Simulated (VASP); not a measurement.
# NbN with LDA: from relaxation to properties, part 2 of 2

Aim: relax NbN, then compute properties on the relaxed cell. The start is a cell from a database of measured crystal structures.

VASP 6.6.1; LDA; plane waves and PAW (Nb_sv, N).

Still holding for the runs below: The k-mesh is coarse for a metal.

So far. Step 10 (Volume scan with LDA, volume scale 0.98): The run ends at a pressure of 7.59 GPa.

## 11. Volume scan with LDA, volume scale 1

The input, INCAR:

```
SYSTEM = NbN
PREC = Accurate
ENCUT = 520
EDIFF = 1E-06
NELM = 100
ISMEAR = 0
SIGMA = 0.05
LREAL = .FALSE.
ALGO = Normal
GGA = CA
NBANDS = 24
LASPH = .TRUE.
LORBIT = 11
LWAVE = .FALSE.
LCHARG = .FALSE.
KPAR = 4
ISIF = 2
```

The input, POSCAR:

```
NbN
1.0
    2.9441448921      0.0000000000      0.0000000000
   -1.4720724460      2.5497042690      0.0000000000
    0.0000000000      0.0000000000      5.4683863589
Nb N
2 2
Direct
    0.3333333333      0.6666666667      0.2500000000
    0.6666666667      0.3333333333      0.7500000000
    0.0000000000      0.0000000000      0.0000000000
    0.0000000000      0.0000000000      0.5000000000
```

The input, KPOINTS:

```
Automatic mesh
0
Gamma
8 8 4
0 0 0
```

PAW data sets: Nb_sv and N (LDA family, release 64).

On the command line:

```console
$ mpirun -np 4 vasp_std
```

Elapsed: 10 s, on 4 MPI ranks of AMD EPYC 7R43, shared host; peak memory 0.49 GiB.

The pressure falls from 7.59 to 0.01 GPa.

The run ends at a pressure of 0.01 GPa.

## 12. Volume scan with LDA, volume scale 1.02

INCAR is that of step 11.

The input, POSCAR:

```
NbN
1.0
    2.9636431086      0.0000000000      0.0000000000
   -1.4818215543      2.5665902198      0.0000000000
    0.0000000000      0.0000000000      5.5046018935
Nb N
2 2
Direct
    0.3333333333      0.6666666667      0.2500000000
    0.6666666667      0.3333333333      0.7500000000
    0.0000000000      0.0000000000      0.0000000000
    0.0000000000      0.0000000000      0.5000000000
```

KPOINTS is that of step 11.

On the command line:

```console
$ mpirun -np 4 vasp_std
```

Wall time 10 s (4 MPI ranks); peak memory 0.49 GiB; 38 s of CPU time.

The pressure falls from 0.01 to -6.79 GPa.

The run ends at a pressure of -6.79 GPa.

## 13. Volume scan with LDA, volume scale 1.04

INCAR is that of step 12.

The input, POSCAR:

```
NbN
1.0
    2.9828880836      0.0000000000      0.0000000000
   -1.4914440418      2.5832568571      0.0000000000
    0.0000000000      0.0000000000      5.5403470632
Nb N
2 2
Direct
    0.3333333333      0.6666666667      0.2500000000
    0.6666666667      0.3333333333      0.7500000000
    0.0000000000      0.0000000000      0.0000000000
    0.0000000000      0.0000000000      0.5000000000
```

KPOINTS is that of step 12.

On the command line:

```console
$ mpirun -np 4 vasp_std
```

Run time: 10 s. Hardware: 4 MPI ranks; peak memory 0.49 GiB.

The pressure falls from -6.79 to -12.91 GPa.

The run ends at a pressure of -12.91 GPa.

## 14. Volume scan with LDA, volume scale 1.06

INCAR is that of step 13.

The input, POSCAR:

```
NbN
1.0
    3.0018878831      0.0000000000      0.0000000000
   -1.5009439415      2.5997111661      0.0000000000
    0.0000000000      0.0000000000      5.5756368495
Nb N
2 2
Direct
    0.3333333333      0.6666666667      0.2500000000
    0.6666666667      0.3333333333      0.7500000000
    0.0000000000      0.0000000000      0.0000000000
    0.0000000000      0.0000000000      0.5000000000
```

KPOINTS is that of step 13.

On the command line:

```console
$ mpirun -np 4 vasp_std
```

Elapsed: 11 s, on 4 MPI ranks; peak memory 0.5 GiB.

The pressure falls from -12.91 to -18.41 GPa.

The run ends at a pressure of -18.41 GPa.

## 15. Fit for LDA

This step: Birch-Murnaghan fit, LDA; plane waves and PAW (VASP 6.6.1).

Derived from the runs above.

This step gave:

| Item | Value |
| --- | --- |
| pressure derivative of the bulk modulus | 4.299 |
| r.m.s. error of the fit | 2.87e-6 eV/atom |
| minimum inside the sampled range | yes |
| bulk modulus | 358.2 GPa |
| equilibrium volume of the fit | 10.27 Å³/atom |

Table of energy above the fitted minimum by volume:

```tsv
volume (Å³/atom)	energy above the fitted minimum (eV/atom)
9.647	0.0468
9.852	0.0202
10.057	0.00499
10.262	-2.7e-6
10.468	0.00422
10.673	0.0167
10.878	0.0367
```

The fitted volume lies +0.05 % from the relaxed one.

## 16. Volume scan with LDA, volume scale 0.94 (run 2)

This step: LDA; plane waves and PAW (Nb_sv, N) (VASP 6.6.1).

INCAR is that of step 14.

The input, POSCAR:

```
NbN
1.0
    2.8840434383      0.0000000000      0.0000000000
   -1.4420217191      2.4976548832      0.0000000000
    0.0000000000      0.0000000000      5.3567553143
Nb N
2 2
Direct
    0.3333333333      0.6666666667      0.2500000000
    0.6666666667      0.3333333333      0.7500000000
    0.0000000000      0.0000000000      0.0000000000
    0.0000000000      0.0000000000      0.5000000000
```

KPOINTS is that of step 14.

On the command line:

```console
$ mpirun -np 4 vasp_std
```

Elapsed: 9.8 s, on 4 MPI ranks; peak memory 0.47 GiB.

The pressure here is 25.34 GPa.

The run ends at a pressure of 25.34 GPa.

## 17. Volume scan with LDA, volume scale 0.96 (run 2)

INCAR is that of step 16.

The input, POSCAR:

```
NbN
1.0
    2.9043542726      0.0000000000      0.0000000000
   -1.4521771362      2.5152445817      0.0000000000
    0.0000000000      0.0000000000      5.3944801862
Nb N
2 2
Direct
    0.3333333333      0.6666666667      0.2500000000
    0.6666666667      0.3333333333      0.7500000000
    0.0000000000      0.0000000000      0.0000000000
    0.0000000000      0.0000000000      0.5000000000
```

KPOINTS is that of step 16.

On the command line:

```console
$ mpirun -np 4 vasp_std
```

The job ended after 9.6 s (4 MPI ranks; peak memory 0.47 GiB).

The pressure falls from 25.34 to 16.02 GPa.

The run ends at a pressure of 16.02 GPa.

## 18. Volume scan with LDA, volume scale 0.98 (run 2)

INCAR is that of step 17.

The input, POSCAR:

```
NbN
1.0
    2.9243849350      0.0000000000      0.0000000000
   -1.4621924675      2.5325916442      0.0000000000
    0.0000000000      0.0000000000      5.4316846735
Nb N
2 2
Direct
    0.3333333333      0.6666666667      0.2500000000
    0.6666666667      0.3333333333      0.7500000000
    0.0000000000      0.0000000000      0.0000000000
    0.0000000000      0.0000000000      0.5000000000
```

KPOINTS is that of step 17.

On the command line:

```console
$ mpirun -np 4 vasp_std
```

It took 10 s on 4 MPI ranks; peak memory 0.46 GiB; 38 s of CPU time.

The pressure falls from 16.02 to 7.59 GPa.

The run ends at a pressure of 7.59 GPa.

## 19. Volume scan with LDA, volume scale 1 (run 2)

INCAR is that of step 18.

The input, POSCAR:

```
NbN
1.0
    2.9441448921      0.0000000000      0.0000000000
   -1.4720724460      2.5497042690      0.0000000000
    0.0000000000      0.0000000000      5.4683863589
Nb N
2 2
Direct
    0.3333333333      0.6666666667      0.2500000000
    0.6666666667      0.3333333333      0.7500000000
    0.0000000000      0.0000000000      0.0000000000
    0.0000000000      0.0000000000      0.5000000000
```

KPOINTS is that of step 18.

On the command line:

```console
$ mpirun -np 4 vasp_std
```

It took 10 s on 4 MPI ranks; peak memory 0.49 GiB.

The pressure falls from 7.59 to 0.01 GPa.

The run ends at a pressure of 0.01 GPa.

## 20. Volume scan with LDA, volume scale 1.02 (run 2)

INCAR is that of step 19.

The input, POSCAR:

```
NbN
1.0
    2.9636431086      0.0000000000      0.0000000000
   -1.4818215543      2.5665902198      0.0000000000
    0.0000000000      0.0000000000      5.5046018935
Nb N
2 2
Direct
    0.3333333333      0.6666666667      0.2500000000
    0.6666666667      0.3333333333      0.7500000000
    0.0000000000      0.0000000000      0.0000000000
    0.0000000000      0.0000000000      0.5000000000
```

KPOINTS is that of step 19.

On the command line:

```console
$ mpirun -np 4 vasp_std
```

The job ended after 10 s (4 MPI ranks; peak memory 0.48 GiB; 38 s of CPU time).

The pressure falls from 0.01 to -6.79 GPa.

The run ends at a pressure of -6.79 GPa.

## 21. Volume scan with LDA, volume scale 1.04 (run 2)

INCAR is that of step 20.

The input, POSCAR:

```
NbN
1.0
    2.9828880836      0.0000000000      0.0000000000
   -1.4914440418      2.5832568571      0.0000000000
    0.0000000000      0.0000000000      5.5403470632
Nb N
2 2
Direct
    0.3333333333      0.6666666667      0.2500000000
    0.6666666667      0.3333333333      0.7500000000
    0.0000000000      0.0000000000      0.0000000000
    0.0000000000      0.0000000000      0.5000000000
```

KPOINTS is that of step 20.

On the command line:

```console
$ mpirun -np 4 vasp_std
```

It took 10 s on 4 MPI ranks; peak memory 0.47 GiB; 39 s of CPU time.

The pressure falls from -6.79 to -12.91 GPa.

The run ends at a pressure of -12.91 GPa.

## 22. Volume scan with LDA, volume scale 1.06 (run 2)

INCAR is that of step 21.

The input, POSCAR:

```
NbN
1.0
    3.0018878831      0.0000000000      0.0000000000
   -1.5009439415      2.5997111661      0.0000000000
    0.0000000000      0.0000000000      5.5756368495
Nb N
2 2
Direct
    0.3333333333      0.6666666667      0.2500000000
    0.6666666667      0.3333333333      0.7500000000
    0.0000000000      0.0000000000      0.0000000000
    0.0000000000      0.0000000000      0.5000000000
```

KPOINTS is that of step 21.

On the command line:

```console
$ mpirun -np 4 vasp_std
```

The job ended after 11 s (4 MPI ranks; peak memory 0.49 GiB).

The pressure falls from -12.91 to -18.41 GPa.

The run ends at a pressure of -18.41 GPa.

## 23. Comparing the runs

Times are for 4 MPI ranks of AMD EPYC 7R43, shared host. The runs compared:

```tsv
no.	volume scale	energy above the lowest point (meV/atom)	pressure (GPa)	time	memory (GiB)
1	0.94	46.82	25.34	9.8 s	0.49
2	0.94	46.82	25.34	9.8 s	0.47
3	0.96	20.22	16.02	10 s	0.47
4	0.96	20.22	16.02	9.6 s	0.47
5	0.98	4.99	7.586	10 s	0.47
6	0.98	4.99	7.586	10 s	0.46
7	1	0	0.01401	10 s	0.49
8	1	0	0.01401	10 s	0.49
9	1.02	4.23	-6.787	10 s	0.49
10	1.02	4.23	-6.787	10 s	0.48
11	1.04	16.72	-12.91	10 s	0.49
12	1.04	16.72	-12.91	10 s	0.47
13	1.06	36.67	-18.41	11 s	0.5
14	1.06	36.67	-18.41	11 s	0.49
```

## 24. Fit for LDA

This step: Birch-Murnaghan fit, LDA; plane waves and PAW (VASP 6.6.1).

Derived from the runs above.

The energy above the fitted minimum by volume:

```tsv
volume (Å³/atom)	energy above the fitted minimum (eV/atom)
9.647	0.0468
9.852	0.0202
10.057	0.00499
10.262	-2.7e-6
10.468	0.00422
10.673	0.0167
10.878	0.0367
```

The fitted volume lies +0.05 % from the relaxed one.

## 25. Results

* relaxed volume: 10.26 Å³/atom
* relaxed conventional cell a, b, c: 2.944, 2.944, 5.468 Å; angles 90.0, 90.0, 120.0°
* space group after relaxing, within 0.02 Å: P6_3/mmc (No. 194)
* band gap: none, a metal
* DOS at the Fermi level: 0.767 states/eV/cell
* highest zone-centre mode: 675 cm⁻¹
* bulk modulus from the fit: 358 GPa
* volume from the fit: 10.3 Å³/atom

What this shows: With LDA, NbN relaxes to 10.26 Å³/atom in space group P6_3/mmc (held by the symmetry of the run), comes out as a metal and has a bulk modulus of 358 GPa at fixed shape and positions, an upper bound. Against the listed cell the volume lies -2.8 % (a -0.8 %, c -1.3 %). Band structure (LDA): Of the bands kept, 2 cross the Fermi level on this path. Zone-centre phonons (LDA): The highest mode in this list at Γ, 675.5 cm⁻¹, is mostly motion of N (100 % of the kinetic energy). The scan held shape and positions, so its modulus is an upper bound, and a miss against the measured one is not the functional's alone. Spin-orbit coupling is left out; it would split some degenerate bands. The k-sampling is coarse for a metal, so the Fermi level, pressures and the shape of the cell carry errors. Modes at Γ alone can't show that the crystal is stable at other wave vectors. No search among competing phases was made, and a listed structure need not be the one stable at ambient conditions. All values are for a static lattice at zero temperature.

[Lines on the potential files, build, host, timing and source positions are cut from VASP's logs without a mark.]

[Logs are printed without paths, hosts, clocks, repeated set-up lines and the standing remarks that a program may print on its own settings, such as how far it seeks lower states.]

[Hosts, paths, dates, database ids (printed as entryN), source tags and the programs' standing remarks are cut or masked in the printed files.]

[A measured line is paired with the nearest computed mode of its activity, which favours agreement.]

[In band tables of VASP the shares of atoms and orbitals are scaled to a sum of 1 inside the atoms' spheres.]
